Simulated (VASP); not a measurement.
# LuPd (Pm-3m) in VASP: notebook

The runs below take LuPd through single point, relaxation of the atoms, with LDA.

Program: VASP 6.6.1. These are calculated values, not measurements. Logs are shortened: lines on timing, memory, paths and dates and some standing lists are left out, and cuts for length are marked.

## (1) The cell of the first run

Symmetry: Pm-3m, No. 221, cubic system. Conventional cell: a = 3.297 Å, b = 3.297 Å, c = 3.297 Å, α = 90.00°, β = 90.00°, γ = 90.00°. Within 3.8 Å of Lu (site symmetry m-3m) lie 8 Pd at 2.86 Å and 6 Lu at 3.30 Å. Pd (site symmetry m-3m) has 8 Lu at 2.86 Å and 6 Pd at 3.30 Å within 3.8 Å.

## (2) Single point, LDA

INCAR

```
SYSTEM = LuPd
  PREC = Accurate
  ENCUT = 520
  EDIFF = 1E-6
  ISMEAR = -1
  SIGMA = 0.05
  LREAL = .False.
  LASPH = .True.
  NELM = 60
  ALGO = Normal
  ISIF = 2
  LWAVE = .False.
  LCHARG = .False.
  GGA = CA
  NBANDS = 24
```

KPOINTS

```
Automatic mesh
0
Gamma
  11 11 11
  0 0 0
```

POSCAR

```
LuPd
1.0
    3.2971462484      0.0000000000      0.0000000000
    0.0000000000      3.2971462484      0.0000000000
    0.0000000000      0.0000000000      3.2971462484
Lu Pd
1 1
Direct
    0.0000000000      0.0000000000      0.0000000000
    0.5000000000      0.5000000000      0.5000000000
```

Potentials or basis: VASP PAW PBE potentials, release 64 (Lu, Pd).

Command:

```
$ cat potpaw_PBE.64/Lu/POTCAR potpaw_PBE.64/Pd/POTCAR > POTCAR
$ mpirun -np 1 vasp_std > vasp.out
```

OUTCAR:

```text
SYSTEM = LuPd
   PREC = Accurate
   ENCUT = 520
   EDIFF = 1E-6
   ISMEAR = -1
   LREAL = .False.
   LASPH = .True.
   NELM = 60
   ISIF = 2
   GGA = CA

 ion  position               nearest neighbor table
   1  0.000  0.000  0.000-   2 2.86   2 2.86   2 2.86   2 2.86   2 2.86   2 2.86   2 2.86   2 2.86

   2  0.500  0.500  0.500-   1 2.86   1 2.86   1 2.86   1 2.86   1 2.86   1 2.86   1 2.86   1 2.86

  LATTYP: Found a simple cubic cell.
 ALAT       =     3.2971462484

  Lattice vectors:

 A1 = (   3.2971462484,   0.0000000000,   0.0000000000)
 A2 = (   0.0000000000,   3.2971462484,   0.0000000000)
 A3 = (   0.0000000000,   0.0000000000,   3.2971462484)

Analysis of symmetry for initial positions (statically):
=====================================================================
 Subroutine PRICEL returns:
 Original cell was already a primitive cell.

 Routine SETGRP: Setting up the symmetry group for a
 simple cubic supercell.

 Subroutine GETGRP returns: Found 48 space group operations
 (whereof 48 operations were pure point group operations)
 out of a pool of 48 trial point group operations.

The static configuration has the point symmetry O_h .

Analysis of symmetry for dynamics (positions and initial velocities):
=====================================================================
 Subroutine PRICEL returns:
 Original cell was already a primitive cell.

 Routine SETGRP: Setting up the symmetry group for a
 simple cubic supercell.

 Subroutine GETGRP returns: Found 48 space group operations
 (whereof 48 operations were pure point group operations)
 out of a pool of 48 trial point group operations.

The dynamic configuration has the point symmetry O_h .

 Subroutine INISYM returns: Found 48 space group operations
 (whereof 48 operations are pure point group operations),
 and found     1 'primitive' translations

----------------------------------------------------------------------------------------

                                     Primitive cell

  volume of cell :      35.8438

  direct lattice vectors                    reciprocal lattice vectors
     3.297146248  0.000000000  0.000000000     0.303292582  0.000000000  0.000000000
     0.000000000  3.297146248  0.000000000     0.000000000  0.303292582  0.000000000
     0.000000000  0.000000000  3.297146248     0.000000000  0.000000000  0.303292582

  length of vectors
[... 78 lines left out ...]
   LSORBIT =      F    spin-orbit coupling
   LASPH  =      T    aspherical Exc in radial PAW
   ENCUT  =  520.0 eV  38.22 Ry    6.18 a.u.   6.13  6.13  6.13*2*pi/ulx,y,z
   NELM   =     60;   NELMIN=  2; NELMDL= -5     # of ELM steps
   EDIFF  = 0.1E-05   stopping-criterion for ELM
   LREAL  =      F    real-space projection
   EDIFFG = 0.1E-04   stopping-criterion for IOM
   NSW    =      0    number of steps for IOM
   IBRION =     -1    ionic relax: 0-MD 1-quasi-New 2-CG
   NFREE  =      0    steps in history (QN), initial steepest desc. (CG)
   ISIF   =      2    stress and relaxation
   ISYM   =      2    0-nonsym 1-usesym 2-fastsym
   POTIM  = 0.5000    time-step for ionic-motion
   TEBEG  =    0.0;   TEEND  =   0.0 temperature during run
   PSTRESS=    0.0 pullay stress
   NELECT =      35.0000    total number of electrons
   NUPDOWN=      -1.0000    fix difference up-down
   EMIN   =  10.00;   EMAX   =-10.00  energy-range for DOS
   EFERMI =   0.00;   METHOD = LEGACY
   ISMEAR =    -1;   SIGMA  =   0.05  broadening in eV -4-tet -1-fermi 0-gaus
   EFERMI_NEDOS =   21; number of points for ismear=-14 and -15
   IALGO  =     38    algorithm
   IMIX   =      4    mixing-type and parameters
     AMIX     =   0.40;   BMIX     =  1.00
     AMIX_MAG =   1.60;   BMIX_MAG =  1.00
  volume/ion in A,a.u.               =      17.92       120.94
  Fermi-wavevector in a.u.,A,eV,Ry     =   1.624149  3.069197 35.890280  2.637861
  Thomas-Fermi vector in A             =   2.717483
   LORBIT       =      0    0 simple, 1 ext, 2 COOP (PROOUT), +10 PAW based schemes
   GGA     = CA    functional components
   LHFCALC =     F    Hartree Fock is set to
   AEXX    =    0.0000 exact exchange contribution
   IVDW    =     0    specifies the selected vdW correction
   LEPSILON=     F    determine dielectric tensor
   LRPA    =     F    only Hartree local field effects (RPA)
 non-spin polarized calculation
  energy-cutoff  :      520.00
  volume of cell :       35.84
 maximum number of plane-waves:       982
 NGX is ok and might be reduce to    28
   NGX = 13   NGY = 13   NGZ = 13

 number of electron      34.9999989 magnetization

 Free energy of the ion-electron system (eV)
  ---------------------------------------------------
  ext. energy  EPLUGINS =         0.00000000
  ---------------------------------------------------
  free energy    TOTEN  =       -13.50276697 eV

  energy without entropy =      -13.49109793  energy(sigma->0) =      -13.49693245

 E-fermi :   6.6510     XC(G=0): -13.0371

 val. band max:        6.6492687272   @ k =   0.4545   0.3636   0.0000
 cond. band min:       6.6553607720   @ k =   0.4545   0.0000   0.0000
 fundamental gap:      0.0060920448
 Fermi energy:         6.6510089888

 k-point     1 :       0.0000    0.0000    0.0000
  band No.  band energies     occupation
      1     -49.2622      2.00000
      2     -19.9967      2.00000
      3     -19.9967      2.00000
      4     -19.9967      2.00000
      5      -1.0878      2.00000
      6       1.2952      2.00000
[... 637 lines left out ...]
     23      13.6175      0.00000
     24      17.6490      0.00000

 [... further k-points ...]

------------------------ aborting loop because EDIFF is reached ----------------------------------------

  FORCE on cell =-STRESS in cart. coord.  units (eV):
  Direction    XX          YY          ZZ          XY          YZ          ZX
  --------------------------------------------------------------------------------------
  -------------------------------------------------------------------------------------
  Total        1.5922742      1.5922742      1.5922742      0.0000000      0.0000000      0.0000000
  in kB       71.1727589     71.1727589     71.1727589      0.0000000      0.0000000      0.0000000
  external PRESSURE =      71.1727589 kB  Pullay stress =       0.0000000 kB

 VOLUME and BASIS-vectors are now :
 -----------------------------------------------------------------------------
  energy-cutoff  :      520.00
  volume of cell :       35.84
      direct lattice vectors                 reciprocal lattice vectors
     3.297146248  0.000000000  0.000000000     0.303292582  0.000000000  0.000000000
     0.000000000  3.297146248  0.000000000     0.000000000  0.303292582  0.000000000
     0.000000000  0.000000000  3.297146248     0.000000000  0.000000000  0.303292582

 POSITION                                       TOTAL-FORCE (eV/Angst)
 -----------------------------------------------------------------------------------
      0.00000      0.00000      0.00000         0.000000      0.000000      0.000000
      1.64857      1.64857      1.64857         0.000000      0.000000      0.000000
 -----------------------------------------------------------------------------------
    total drift:                               -0.000000      0.000000      0.000000

  FREE ENERGIE OF THE ION-ELECTRON SYSTEM (eV)
  ---------------------------------------------------
  free  energy   TOTEN  =       -13.5027669728 eV

  energy  without entropy=      -13.4910979271  energy(sigma->0) =      -13.49693245
```

stdout:

```text
POSCAR found type information on POSCAR LuPd
 POSCAR found :  2 types and       2 ions
 scaLAPACK will be used
 -----------------------------------------------------------------------------
|                                                                             |
|                                                                             |
|     You enforced a specific xc type in the INCAR file but a different       |
|     I HOPE YOU KNOW WHAT YOU ARE DOING!                                     |
|                                                                             |
 -----------------------------------------------------------------------------

 LDA part: xc-table for (Slater(with rela. corr.)+CA(PZ))
 , standard interpolation
 POSCAR, INCAR and KPOINTS ok, starting setup
 FFT: planning ... GRIDC
 FFT: planning ... GRID_SOFT
 FFT: planning ... GRID
 WAVECAR not read
 entering main loop
```

Run time: 42 s. Hardware: 1 thread of Intel Xeon Platinum 8259CL at 2.50GHz (Skylake/Cascade Lake), shared host; peak memory 0.19 GiB.

What came out:

```yaml
Free_energy: -13.5028 eV
Pressure: 7.1 GPa
Band_gap_on_the_k_mesh: zero (an odd number of electrons rules out a gap without spin polarisation)
```

Levels at points of the mesh, in eV from the Fermi level:
```
           k point  band 14  band 15  band 16  band 17  band 18  band 19  band 20  band 21
(0.00, 0.00, 0.00)    -4.95    -3.36    -3.36    -3.36     1.57     1.57     6.18     6.18
```

Caveat: the cell stands under pressure; the PAW data sets were made with another functional, which shifts forces and pressure a little; spin-orbit coupling is left out, which moves the levels of the heavy elements.

## (3) Single point, LDA

This run uses another cell than the first one, of 19.91 Å³/atom.

INCAR

```
SYSTEM = LuPd
PREC = Accurate
ENCUT = 520
EDIFF = 1E-6
ISMEAR = -1
SIGMA = 0.05
LREAL = .FALSE.
LASPH = .TRUE.
NELM = 100
ALGO = Normal
ISIF = 2
LWAVE = .FALSE.
LCHARG = .TRUE.
GGA = CA
LELF = .TRUE.
LVHAR = .TRUE.
NBANDS = 24
```

KPOINTS

```
regular mesh
0
G
  11 11 11
  0 0 0
```

POSCAR

```
LuPd
1.0
    3.4150000000      0.0000000000      0.0000000000
    0.0000000000      3.4150000000      0.0000000000
    0.0000000000      0.0000000000      3.4150000000
Lu Pd
1 1
Direct
    0.0000000000      0.0000000000      0.0000000000
    0.5000000000      0.5000000000      0.5000000000
```

Potentials or basis: VASP PAW PBE potentials, release 64 (Lu, Pd).

Command:

```
$ cat potpaw_PBE.64/Lu/POTCAR potpaw_PBE.64/Pd/POTCAR > POTCAR
$ mpirun -np 1 vasp_std > vasp.out
```

OUTCAR:

```text
SYSTEM = LuPd
   PREC = Accurate
   ENCUT = 520
   EDIFF = 1E-6
   ISMEAR = -1
   LREAL = .FALSE.
   LASPH = .TRUE.
   NELM = 100
   ISIF = 2
   GGA = CA

 ion  position               nearest neighbor table
   1  0.000  0.000  0.000-   2 2.96   2 2.96   2 2.96   2 2.96   2 2.96   2 2.96   2 2.96   2 2.96

   2  0.500  0.500  0.500-   1 2.96   1 2.96   1 2.96   1 2.96   1 2.96   1 2.96   1 2.96   1 2.96

  LATTYP: Found a simple cubic cell.
 ALAT       =     3.4150000000

  Lattice vectors:

 A1 = (   3.4150000000,   0.0000000000,   0.0000000000)
 A2 = (   0.0000000000,   3.4150000000,   0.0000000000)
 A3 = (   0.0000000000,   0.0000000000,   3.4150000000)

Analysis of symmetry for initial positions (statically):
=====================================================================
 Subroutine PRICEL returns:
 Original cell was already a primitive cell.

 Routine SETGRP: Setting up the symmetry group for a
 simple cubic supercell.

 Subroutine GETGRP returns: Found 48 space group operations
 (whereof 48 operations were pure point group operations)
[... 160 lines left out ...]
  free energy    TOTEN  =       -13.50751554 eV

  energy without entropy =      -13.49607194  energy(sigma->0) =      -13.50179374

 E-fermi :   5.5727     XC(G=0): -12.4215

 val. band max:        5.5333161941   @ k =   0.4545   0.3636   0.0000
 cond. band min:       5.5750272549   @ k =   0.3636   0.1818   0.0000
 fundamental gap:      0.0417110608
 Fermi energy:         5.5727288609

 k-point     1 :       0.0000    0.0000    0.0000
  band No.  band energies     occupation
      1     -50.4570      2.00000
      2     -21.2002      2.00000
      3     -21.2002      2.00000
      4     -21.2002      2.00000
      5      -1.5924      2.00000
      6       0.4894      2.00000
[... 637 lines left out ...]
     23      11.9510      0.00000
     24      15.6021      0.00000

 [... further k-points ...]

------------------------ aborting loop because EDIFF is reached ----------------------------------------

  FORCE on cell =-STRESS in cart. coord.  units (eV):
  Direction    XX          YY          ZZ          XY          YZ          ZX
  --------------------------------------------------------------------------------------
  -------------------------------------------------------------------------------------
  Total       -1.4545725     -1.4545725     -1.4545725     -0.0000000      0.0000000     -0.0000000
  in kB      -58.5158930    -58.5158930    -58.5158930     -0.0000000      0.0000000     -0.0000000
  external PRESSURE =     -58.5158930 kB  Pullay stress =       0.0000000 kB

 VOLUME and BASIS-vectors are now :
 -----------------------------------------------------------------------------
  energy-cutoff  :      520.00
  volume of cell :       39.83
      direct lattice vectors                 reciprocal lattice vectors
     3.415000000  0.000000000  0.000000000     0.292825769  0.000000000  0.000000000
     0.000000000  3.415000000  0.000000000     0.000000000  0.292825769  0.000000000
     0.000000000  0.000000000  3.415000000     0.000000000  0.000000000  0.292825769

 POSITION                                       TOTAL-FORCE (eV/Angst)
 -----------------------------------------------------------------------------------
      0.00000      0.00000      0.00000         0.000000      0.000000      0.000000
      1.70750      1.70750      1.70750         0.000000      0.000000      0.000000
 -----------------------------------------------------------------------------------
    total drift:                               -0.000000      0.000000      0.000000

  FREE ENERGIE OF THE ION-ELECTRON SYSTEM (eV)
  ---------------------------------------------------
  free  energy   TOTEN  =       -13.5075155405 eV

  energy  without entropy=      -13.4960719402  energy(sigma->0) =      -13.50179374
```

stdout:

```text
POSCAR found type information on POSCAR LuPd
 POSCAR found :  2 types and       2 ions
 scaLAPACK will be used
 -----------------------------------------------------------------------------
|                                                                             |
|                                                                             |
|     You enforced a specific xc type in the INCAR file but a different       |
|     I HOPE YOU KNOW WHAT YOU ARE DOING!                                     |
|                                                                             |
 -----------------------------------------------------------------------------

 LDA part: xc-table for (Slater(with rela. corr.)+CA(PZ))
 , standard interpolation
 POSCAR, INCAR and KPOINTS ok, starting setup
 FFT: planning ... GRIDC
 FFT: planning ... GRID_SOFT
 FFT: planning ... GRID
 WAVECAR not read
 entering main loop
```

It took 43 s on 1 thread of Intel Xeon Platinum 8259CL at 2.50GHz (Skylake/Cascade Lake), shared host; peak memory 0.19 GiB.

What came out:

```yaml
Free_energy: -13.5075 eV
Pressure: -5.9 GPa
Band_gap_on_the_k_mesh: zero (an odd number of electrons rules out a gap without spin polarisation)
```

Levels at points of the mesh, in eV from the Fermi level:
```
           k point  band 13  band 14  band 15  band 16  band 17  band 18  band 19  band 20  band 21  band 22
(0.00, 0.00, 0.00)    -4.61    -4.61    -2.94    -2.94    -2.94     1.58     1.58     5.70     5.70     5.70
```

Caveat: the cell stands under tension; the PAW data sets were made with another functional, which shifts forces and pressure a little; spin-orbit coupling is left out, which moves the levels of the heavy elements.

## (4) Relaxation of the atoms, LDA

This run uses another cell than the first one, of 13.94 Å³/atom.

INCAR

```
SYSTEM = LuPd
PREC = Accurate
ENCUT = 520
EDIFF = 1E-7
ISMEAR = -1
SIGMA = 0.05
LREAL = .False.
LASPH = .True.
NELM = 80
ALGO = Normal
ISIF = 2
LWAVE = .False.
LCHARG = .False.
GGA = CA
IBRION = 2
NSW = 50
EDIFFG = -0.01
```

KPOINTS

```
regular mesh
0
Gamma
  11 11 11
  0 0 0
```

POSCAR

```
LuPd
1.0
    3.0321921660      0.0000000000      0.0000000000
    0.0000000000      3.0321921660      0.0000000000
    0.0000000000      0.0000000000      3.0321921660
Lu Pd
1 1
Direct
    0.0000000000      0.0000000000      0.0000000000
    0.5000000000      0.5000000000      0.5000000000
```

Command:

```
$ cat potpaw_PBE.64/Lu/POTCAR potpaw_PBE.64/Pd/POTCAR > POTCAR
$ mpirun -np 1 vasp_std > vasp.out
```

Run time: 22 s. Hardware: 1 thread of Intel Xeon Platinum 8259CL at 2.50GHz (Skylake/Cascade Lake), shared host; peak memory 0.16 GiB.

Results (log left out):

```yaml
Free_energy: -11.8671 eV
Pressure_after_relaxing: 70.9 GPa
Band_gap_on_the_k_mesh: zero (an odd number of electrons rules out a gap without spin polarisation)
```

Final structure:
```cif
data_structure
_symmetry_space_group_name_H-M 'P 1'
_symmetry_Int_Tables_number 1
_cell_length_a 3.0322
_cell_length_b 3.0322
_cell_length_c 3.0322
_cell_angle_alpha 90.000
_cell_angle_beta 90.000
_cell_angle_gamma 90.000
_cell_volume 27.88
loop_
_atom_site_label
_atom_site_type_symbol
_atom_site_fract_x
_atom_site_fract_y
_atom_site_fract_z
_atom_site_occupancy
Lu1 Lu 0.00000 0.00000 0.00000 1
Pd1 Pd 0.50000 0.50000 0.50000 1
```

Levels at points of the mesh, in eV from the Fermi level:
| k point | band 14 | band 15 | band 16 | band 17 | band 18 | band 19 | band 20 | band 21 |
| --- | --- | --- | --- | --- | --- | --- | --- | --- |
| (0.00, 0.00, 0.00) | -4.78 | -4.36 | -4.36 | -4.36 | 1.71 | 1.71 | 7.65 | 7.65 |

Caveat: the relaxation stopped at its first step, so nothing moved; the PAW data sets were made with another functional, which shifts forces and pressure a little; spin-orbit coupling is left out, which moves the levels of the heavy elements.

## (5) Overview

```tsv
task	cell	gap on the mesh (eV)	pressure (GPa)
single point	a = 3.297 Å, 2 atoms	none	7.1
single point	a = 3.415 Å, 2 atoms	none	-5.9
relaxation of the atoms	atoms relaxed from a = 3.032 Å, 2 atoms	none	70.9
```

Alike in all rows: level LDA; potentials or basis VASP PAW PBE potentials, release 64 (Lu, Pd); no spin polarisation; k mesh 11 × 11 × 11; cutoff (eV) 520; smearing fermi-dirac 0.05 eV.

Caveats: the PAW data sets were made with another functional, which shifts forces and pressure a little; spin-orbit coupling is left out, which moves the levels of the heavy elements; the cell stands under pressure (at least some runs); the cell stands under tension (at least some runs); the relaxation stopped at its first step, so nothing moved (at least some runs).

Absolute energies hang on the potentials; compare differences alone.

The gap in the log of VASP goes by the Fermi energy; the results here count the filled bands.